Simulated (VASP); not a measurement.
# HfOs (Cmmm) in VASP: further runs

HfOs is run at these levels: PBEsol; tasks: single point.

All numbers are computed with VASP 6.6.1; they aren't measurements. Logs are shortened: lines on timing, memory, paths and dates and some standing lists are left out, and cuts for length are marked.

### Step 1. The cell of the first run

Symmetry: Cmmm, No. 65, orthorhombic system. The conventional cell has a = 4.352 Å, b = 4.810 Å, c = 3.239 Å, α = 90.00°, β = 90.00°, γ = 90.00°. Hf (site symmetry mmm) has 8 Os at 2.71 to 2.90 Å and 6 Hf at 3.24 Å within 3.6 Å. Within 3.6 Å of Os (site symmetry mmm) lie 8 Hf at 2.71 to 2.90 Å and 6 Os at 3.24 Å.

### Step 2. Single point, PBEsol (strain -0.1000 x Voigt [0, 0, 0, 0, 0, 1])

File INCAR:

```
  PREC = Accurate
  ENCUT = 520
  EDIFF = 1E-7
  ISMEAR = 0
  SIGMA = 0.15
  LREAL = F
  LASPH = T
  NELM = 60
  ALGO = Fast
  ISIF = 2
  LWAVE = F
  LCHARG = F
  GGA = PS
  NBANDS = 16
```

File KPOINTS:

```
regular mesh
0
Gamma
  14 14 14
```

File POSCAR:

```
HfOs
1.0
    3.2390000000     -0.1619500000      0.0000000000
   -0.1619500000      3.2390000000      0.0000000000
    0.0000000000      0.0000000000      3.2390000000
Hf Os
1 1
Direct
    0.0000000000      0.0000000000      0.0000000000
    0.5000000000      0.5000000000      0.5000000000
```

Potentials or basis: VASP PAW PBE potentials, release 64 (Hf_pv, Os).

Started as:

```sh
$ cat potpaw_PBE.64/Hf_pv/POTCAR potpaw_PBE.64/Os/POTCAR > POTCAR
$ mpirun -np 1 vasp_std > vasp.out
```

OUTCAR:

```text
PREC = Accurate
   ENCUT = 520
   EDIFF = 1E-7
   ISMEAR = 0
   LREAL = F
   LASPH = T
   NELM = 60
   ISIF = 2
   GGA = PS

 ion  position               nearest neighbor table
   1  0.000  0.000  0.000-   2 2.71   2 2.71   2 2.71   2 2.71   2 2.90   2 2.90   2 2.90   2 2.90

   2  0.500  0.500  0.500-   1 2.71   1 2.71   1 2.71   1 2.71   1 2.90   1 2.90   1 2.90   1 2.90

  LATTYP: Found a base centered orthorhombic cell.
 ALAT       =     4.3516058421
 B/A-ratio  =     1.1052631579
 C/A-ratio  =     0.7443229276

  Lattice vectors:

 A1 = (   3.2390000000,  -0.1619500000,   0.0000000000)
 A2 = (  -0.1619500000,   3.2390000000,   0.0000000000)
 A3 = (   0.0000000000,   0.0000000000,   3.2390000000)

Analysis of symmetry for initial positions (statically):
=====================================================================
 Subroutine PRICEL returns:
 Original cell was already a primitive cell.

 Routine SETGRP: Setting up the symmetry group for a
 base centered orthorhombic supercell.

 Subroutine GETGRP returns: Found  8 space group operations
 (whereof  8 operations were pure point group operations)
 out of a pool of  8 trial point group operations.

The static configuration has the point symmetry D_2h.

Analysis of symmetry for dynamics (positions and initial velocities):
=====================================================================
 Subroutine PRICEL returns:
 Original cell was already a primitive cell.

 Routine SETGRP: Setting up the symmetry group for a
 base centered orthorhombic supercell.

 Subroutine GETGRP returns: Found  8 space group operations
 (whereof  8 operations were pure point group operations)
 out of a pool of  8 trial point group operations.

The dynamic configuration has the point symmetry D_2h.

 Subroutine INISYM returns: Found  8 space group operations
 (whereof  8 operations are pure point group operations),
 and found     1 'primitive' translations

----------------------------------------------------------------------------------------

                                     Primitive cell

  volume of cell :      33.8958

  direct lattice vectors                    reciprocal lattice vectors
     3.239000000 -0.161950000  0.000000000     0.309511042  0.015475552  0.000000000
    -0.161950000  3.239000000  0.000000000     0.015475552  0.309511042  0.000000000
     0.000000000  0.000000000  3.239000000     0.000000000  0.000000000  0.308737265

  length of vectors
     3.243046223  3.243046223  3.239000000     0.309897689  0.309897689  0.308737265

  position of ions in fractional coordinates (direct lattice)
     0.000000000  0.000000000  0.000000000
     0.500000000  0.500000000  0.500000000

  ion indices of the primitive-cell ions
   primitive index   ion index
                 1           1
                 2           2

----------------------------------------------------------------------------------------

 KPOINTS: regular mesh

Automatic generation of k-mesh.
 Grid dimensions read from file:
 generate k-points for:   14   14   14

 Generating k-lattice:

  Cartesian coordinates                     Fractional coordinates (reciprocal lattice)
     0.022107932  0.001105397  0.000000000     0.071428571  0.000000000  0.000000000
     0.001105397  0.022107932  0.000000000     0.000000000  0.071428571  0.000000000
     0.000000000  0.000000000  0.022052662     0.000000000  0.000000000  0.071428571

  Length of vectors
     0.022135549  0.022135549  0.022052662

  Shift w.r.t. Gamma in fractional coordinates (k-lattice)
     0.000000000  0.000000000  0.000000000

 Subroutine IBZKPT returns following result:
 ===========================================

 Found    456 irreducible k-points:

 Following reciprocal coordinates:
            Coordinates               Weight
  0.000000  0.000000  0.000000      1.000000
  0.071429  0.000000  0.000000      4.000000
  0.142857  0.000000  0.000000      4.000000
  0.214286  0.000000  0.000000      4.000000
  0.285714  0.000000  0.000000      4.000000
  0.357143  0.000000  0.000000      4.000000
[... 16 lines left out ...]
  0.214286  0.142857  0.000000      4.000000
  0.285714  0.142857  0.000000      4.000000
 [... further k-points ...]
   k-points           NKPTS =    456   k-points in BZ     NKDIM =    456   number of bands    NBANDS=     16
   number of dos      NEDOS =    301   number of ions     NIONS =      2
   total plane-waves  NPLWV =  13824
   dimension x,y,z NGX =    24 NGY =   24 NGZ =   24
   dimension x,y,z NGXF=    48 NGYF=   48 NGZF=   48
   ions per type =               1   1
   NGX,Y,Z   is equivalent  to a cutoff of  12.30, 12.30, 12.32 a.u.
   NGXF,Y,Z  is equivalent  to a cutoff of  24.61, 24.61, 24.64 a.u.
 SYSTEM =  unknown system
   PREC   = accura    normal or accurate (medium, high low for compatibility)
   ISTART =      0    job   : 0-new  1-cont  2-samecut
   ICHARG =      2    charge: 1-file 2-atom 10-const
   ISPIN  =      1    spin polarized calculation?
   LNONCOLLINEAR =      F non collinear calculations
   LSORBIT =      F    spin-orbit coupling
   LASPH  =      T    aspherical Exc in radial PAW
   ENCUT  =  520.0 eV  38.22 Ry    6.18 a.u.   6.03  6.03  6.02*2*pi/ulx,y,z
   NELM   =     60;   NELMIN=  2; NELMDL= -5     # of ELM steps
   EDIFF  = 0.1E-06   stopping-criterion for ELM
   LREAL  =      F    real-space projection
   EDIFFG = 0.1E-05   stopping-criterion for IOM
   NSW    =      0    number of steps for IOM
   IBRION =     -1    ionic relax: 0-MD 1-quasi-New 2-CG
   NFREE  =      0    steps in history (QN), initial steepest desc. (CG)
   ISIF   =      2    stress and relaxation
   ISYM   =      2    0-nonsym 1-usesym 2-fastsym
   POTIM  = 0.5000    time-step for ionic-motion
   TEBEG  =    0.0;   TEEND  =   0.0 temperature during run
   PSTRESS=    0.0 pullay stress
   NELECT =      18.0000    total number of electrons
   NUPDOWN=      -1.0000    fix difference up-down
   EMIN   =  10.00;   EMAX   =-10.00  energy-range for DOS
   EFERMI =   0.00;   METHOD = LEGACY
   ISMEAR =     0;   SIGMA  =   0.15  broadening in eV -4-tet -1-fermi 0-gaus
   EFERMI_NEDOS =   21; number of points for ismear=-14 and -15
   IALGO  =     68    algorithm
   IMIX   =      4    mixing-type and parameters
     AMIX     =   0.40;   BMIX     =  1.00
     AMIX_MAG =   1.60;   BMIX_MAG =  1.00
  volume/ion in A,a.u.               =      16.95       114.37
  Fermi-wavevector in a.u.,A,eV,Ry     =   1.325716  2.505240 23.912542  1.757522
  Thomas-Fermi vector in A             =   2.455156
   LORBIT       =      0    0 simple, 1 ext, 2 COOP (PROOUT), +10 PAW based schemes
   GGA     = PS    functional components
   LHFCALC =     F    Hartree Fock is set to
   AEXX    =    0.0000 exact exchange contribution
   IVDW    =     0    specifies the selected vdW correction
   LEPSILON=     F    determine dielectric tensor
   LRPA    =     F    only Hartree local field effects (RPA)
 non-spin polarized calculation
 RMM-DIIS sequential band-by-band and
 Gauss-broadening in eV      SIGMA  =   0.15
  energy-cutoff  :      520.00
  volume of cell :       33.90
 maximum number of plane-waves:       932
   NGX = 13   NGY = 13   NGZ = 13

 number of electron      18.0000002 magnetization

 Free energy of the ion-electron system (eV)
  ---------------------------------------------------
  ext. energy  EPLUGINS =         0.00000000
  ---------------------------------------------------
  free energy    TOTEN  =       -24.02603065 eV

  energy without entropy =      -24.02342821  energy(sigma->0) =      -24.02472943

 E-fermi :   6.9503     XC(G=0): -12.8792

 val. band max:        6.9491319799   @ k =  -0.4286   0.0714   0.0714
 cond. band min:       6.9785336089   @ k =  -0.4286   0.1429   0.5000
 fundamental gap:      0.0294016290
 Fermi energy:         6.9502859920

 k-point     1 :       0.0000    0.0000    0.0000
  band No.  band energies     occupation
      1     -23.3454      2.00000
      2     -23.3218      2.00000
      3     -23.2977      2.00000
      4      -2.0728      2.00000
      5       1.5603      2.00000
      6       1.6716      2.00000
[... 8 lines left out ...]
     15      14.6553      0.00000
     16      15.0523      0.00000

 k-point     2 :       0.0714    0.0000    0.0000
  band No.  band energies     occupation
      1     -23.3578      2.00000
      2     -23.3213      2.00000
      3     -23.3058      2.00000
      4      -1.9537      2.00000
      5       1.6230      2.00000
      6       1.7506      2.00000
[... 8 lines left out ...]
     15      14.7292      0.00000
     16      15.8848      0.00000

 k-point     3 :       0.1429    0.0000    0.0000
  band No.  band energies     occupation
      1     -23.4069      2.00000
      2     -23.3196      2.00000
      3     -23.3135      2.00000
      4      -1.6039      2.00000
      5       1.7978      2.00000
      6       1.9812      2.00000
[... 8 lines left out ...]
     15      13.8628      0.00000
     16      17.1147      0.00000

 k-point     4 :       0.2143    0.0000    0.0000
  band No.  band energies     occupation
      1     -23.4866      2.00000
      2     -23.3173      2.00000
      3     -23.3148      2.00000
      4      -1.0465      2.00000
      5       2.0701      2.00000
      6       2.3154      2.00000
[... 8 lines left out ...]
     15      12.8829      0.00000
     16      18.6498      0.00000
[... 324 lines left out ...]
 k-point    22 :       0.1429    0.1429    0.0000
  band No.  band energies     occupation
      1     -23.4356      2.00000
      2     -23.3680      2.00000
      3     -23.3193      2.00000
      4      -1.0694      2.00000
      5       2.1460      2.00000
      6       2.2698      2.00000
[... 8 lines left out ...]
     15      14.7357      0.00000
     16      15.4452      0.00000

 k-point    23 :       0.2143    0.1429    0.0000
  band No.  band energies     occupation
      1     -23.4955      2.00000
      2     -23.3858      2.00000
      3     -23.3165      2.00000
      4      -0.5221      2.00000
      5       2.4190      2.00000
      6       2.6145      2.00000
[... 8 lines left out ...]
     15      13.9536      0.00000
     16      16.4108      0.00000

 k-point    24 :       0.2857    0.1429    0.0000
  band No.  band energies     occupation
      1     -23.5759      2.00000
      2     -23.3869      2.00000
      3     -23.3125      2.00000
      4       0.1501      2.00000
      5       2.7076      2.00000
      6       2.9773      2.00000
[... 8 lines left out ...]
     15      13.2449      0.00000
     16      17.6091      0.00000

 [... further k-points ...]

------------------------ aborting loop because EDIFF is reached ----------------------------------------

  FORCE on cell =-STRESS in cart. coord.  units (eV):
  Direction    XX          YY          ZZ          XY          YZ          ZX
  --------------------------------------------------------------------------------------
  -------------------------------------------------------------------------------------
  Total       -0.4960419     -0.4960419     -0.3468564      2.3424223      0.0000000      0.0000000
  in kB      -23.4467791    -23.4467791    -16.3951188    110.7210083      0.0000000      0.0000000
  external PRESSURE =     -21.0962257 kB  Pullay stress =       0.0000000 kB

 VOLUME and BASIS-vectors are now :
 -----------------------------------------------------------------------------
  energy-cutoff  :      520.00
  volume of cell :       33.90
      direct lattice vectors                 reciprocal lattice vectors
     3.239000000 -0.161950000  0.000000000     0.309511042  0.015475552  0.000000000
    -0.161950000  3.239000000  0.000000000     0.015475552  0.309511042  0.000000000
     0.000000000  0.000000000  3.239000000     0.000000000  0.000000000  0.308737265

 POSITION                                       TOTAL-FORCE (eV/Angst)
 -----------------------------------------------------------------------------------
      0.00000      0.00000      0.00000        -0.000000      0.000000      0.000000
      1.53852      1.53852      1.61950         0.000000      0.000000      0.000000
 -----------------------------------------------------------------------------------
    total drift:                                0.000000      0.000000     -0.000000

  FREE ENERGIE OF THE ION-ELECTRON SYSTEM (eV)
  ---------------------------------------------------
  free  energy   TOTEN  =       -24.0260306489 eV

  energy  without entropy=      -24.0234282064  energy(sigma->0) =      -24.02472943
```

It took 2.5 min on 1 thread of Intel Xeon 8259CL, shared host; peak memory 0.37 GiB.

Results:

```
Free energy            : -24.0260 eV
Pressure               : -2.1 GPa
Band gap on the k mesh : zero (bands 9 and 10 overlap by 1.46 eV)
```

Stress tensor (GPa, compression positive):
```
-2.34 11.07  0.00
11.07 -2.34  0.00
 0.00  0.00 -1.64
```

Levels at points of the mesh, in eV from the Fermi level:
```csv
k point,band 6,band 7,band 8,band 9,band 10,band 11,band 12,band 13
"(0.00, 0.00, 0.00)",-5.28,-2.21,-1.76,-1.01,2.58,2.77,5.37,5.93
"(0.50, 0.00, 0.00)",-3.59,-1.75,-1.71,-0.99,-0.67,1.06,1.38,1.49
"(0.50, 0.50, 0.00)",-3.62,-3.17,0.15,0.40,0.66,1.72,3.54,5.90
"(0.00, 0.00, 0.50)",-3.55,-1.78,-1.70,-0.87,-0.72,1.04,1.30,1.51
"(0.50, 0.00, 0.50)",-3.41,-3.40,0.51,0.74,0.90,0.91,3.37,6.09
"(0.50, 0.50, 0.50)",-2.89,-2.38,-2.03,-1.63,0.56,0.60,4.19,6.23
```

Caveat: the cell differs from its parent crystal (strain -0.1000 x Voigt [0, 0, 0, 0, 0, 1]); the PAW data sets were made with another functional, which shifts forces and pressure a little; spin-orbit coupling is left out, which moves the levels of the heavy elements.

### Step 3. Single point, PBEsol (strain +0.0750 x Voigt [0, 0, 0, 0, 0, 1])

File INCAR:

```
PREC = Accurate ; ENCUT = 520
EDIFF = 1E-6 ; ISMEAR = 0
SIGMA = 0.15 ; LREAL = False
LASPH = True ; NELM = 60
ALGO = Fast ; ISIF = 2
LWAVE = False ; LCHARG = False
GGA = PS ; NBANDS = 16
```

KPOINTS is that of step 2.

File POSCAR:

```
HfOs
1.0
    3.2390000000      0.1214625000      0.0000000000
    0.1214625000      3.2390000000      0.0000000000
    0.0000000000      0.0000000000      3.2390000000
Hf Os
1 1
Direct
    0.0000000000      0.0000000000      0.0000000000
    0.5000000000      0.5000000000      0.5000000000
```

Potentials or basis: VASP PAW PBE potentials, release 64 (Hf_pv, Os).

Started as:

```sh
$ cat potpaw_PBE.64/Hf_pv/POTCAR potpaw_PBE.64/Os/POTCAR > POTCAR
$ mpirun -np 1 vasp_std > vasp.out
```

Run time: 2.2 min. Hardware: 1 thread of Intel Xeon 8259CL, shared host; peak memory 0.37 GiB.

It converged, with:

| Item | Value |
| --- | --- |
| Free energy | -24.0765 eV |
| Pressure | -3.0 GPa |
| Band gap on the k mesh | zero (bands 9 and 10 overlap by 1.43 eV) |

Stress tensor (GPa, compression positive):
```
-3.16 -8.20  0.00
-8.20 -3.16  0.00
 0.00  0.00 -2.75
```

Levels at points of the mesh, in eV from the Fermi level:
```
           k point  band 7  band 8  band 9  band 10  band 11  band 12
(0.00, 0.00, 0.00)   -2.03   -1.67   -1.13     2.56     2.67     5.54
(0.50, 0.00, 0.00)   -1.74   -1.72   -0.96    -0.65     1.07     1.39
(0.50, 0.50, 0.00)   -3.19    0.33    0.46     0.68     1.50     3.45
(0.00, 0.00, 0.50)   -1.77   -1.71   -0.89    -0.68     1.06     1.32
(0.50, 0.00, 0.50)   -3.37    0.53    0.73     0.89     0.90     3.35
(0.50, 0.50, 0.50)   -2.29   -2.03   -1.74     0.60     0.62     4.20
```

Caveat: the cell differs from its parent crystal (strain +0.0750 x Voigt [0, 0, 0, 0, 0, 1]); the cell stands under tension; the PAW data sets were made with another functional, which shifts forces and pressure a little; spin-orbit coupling is left out, which moves the levels of the heavy elements.

The gap in the log of VASP goes by the Fermi energy; the results here count the filled bands.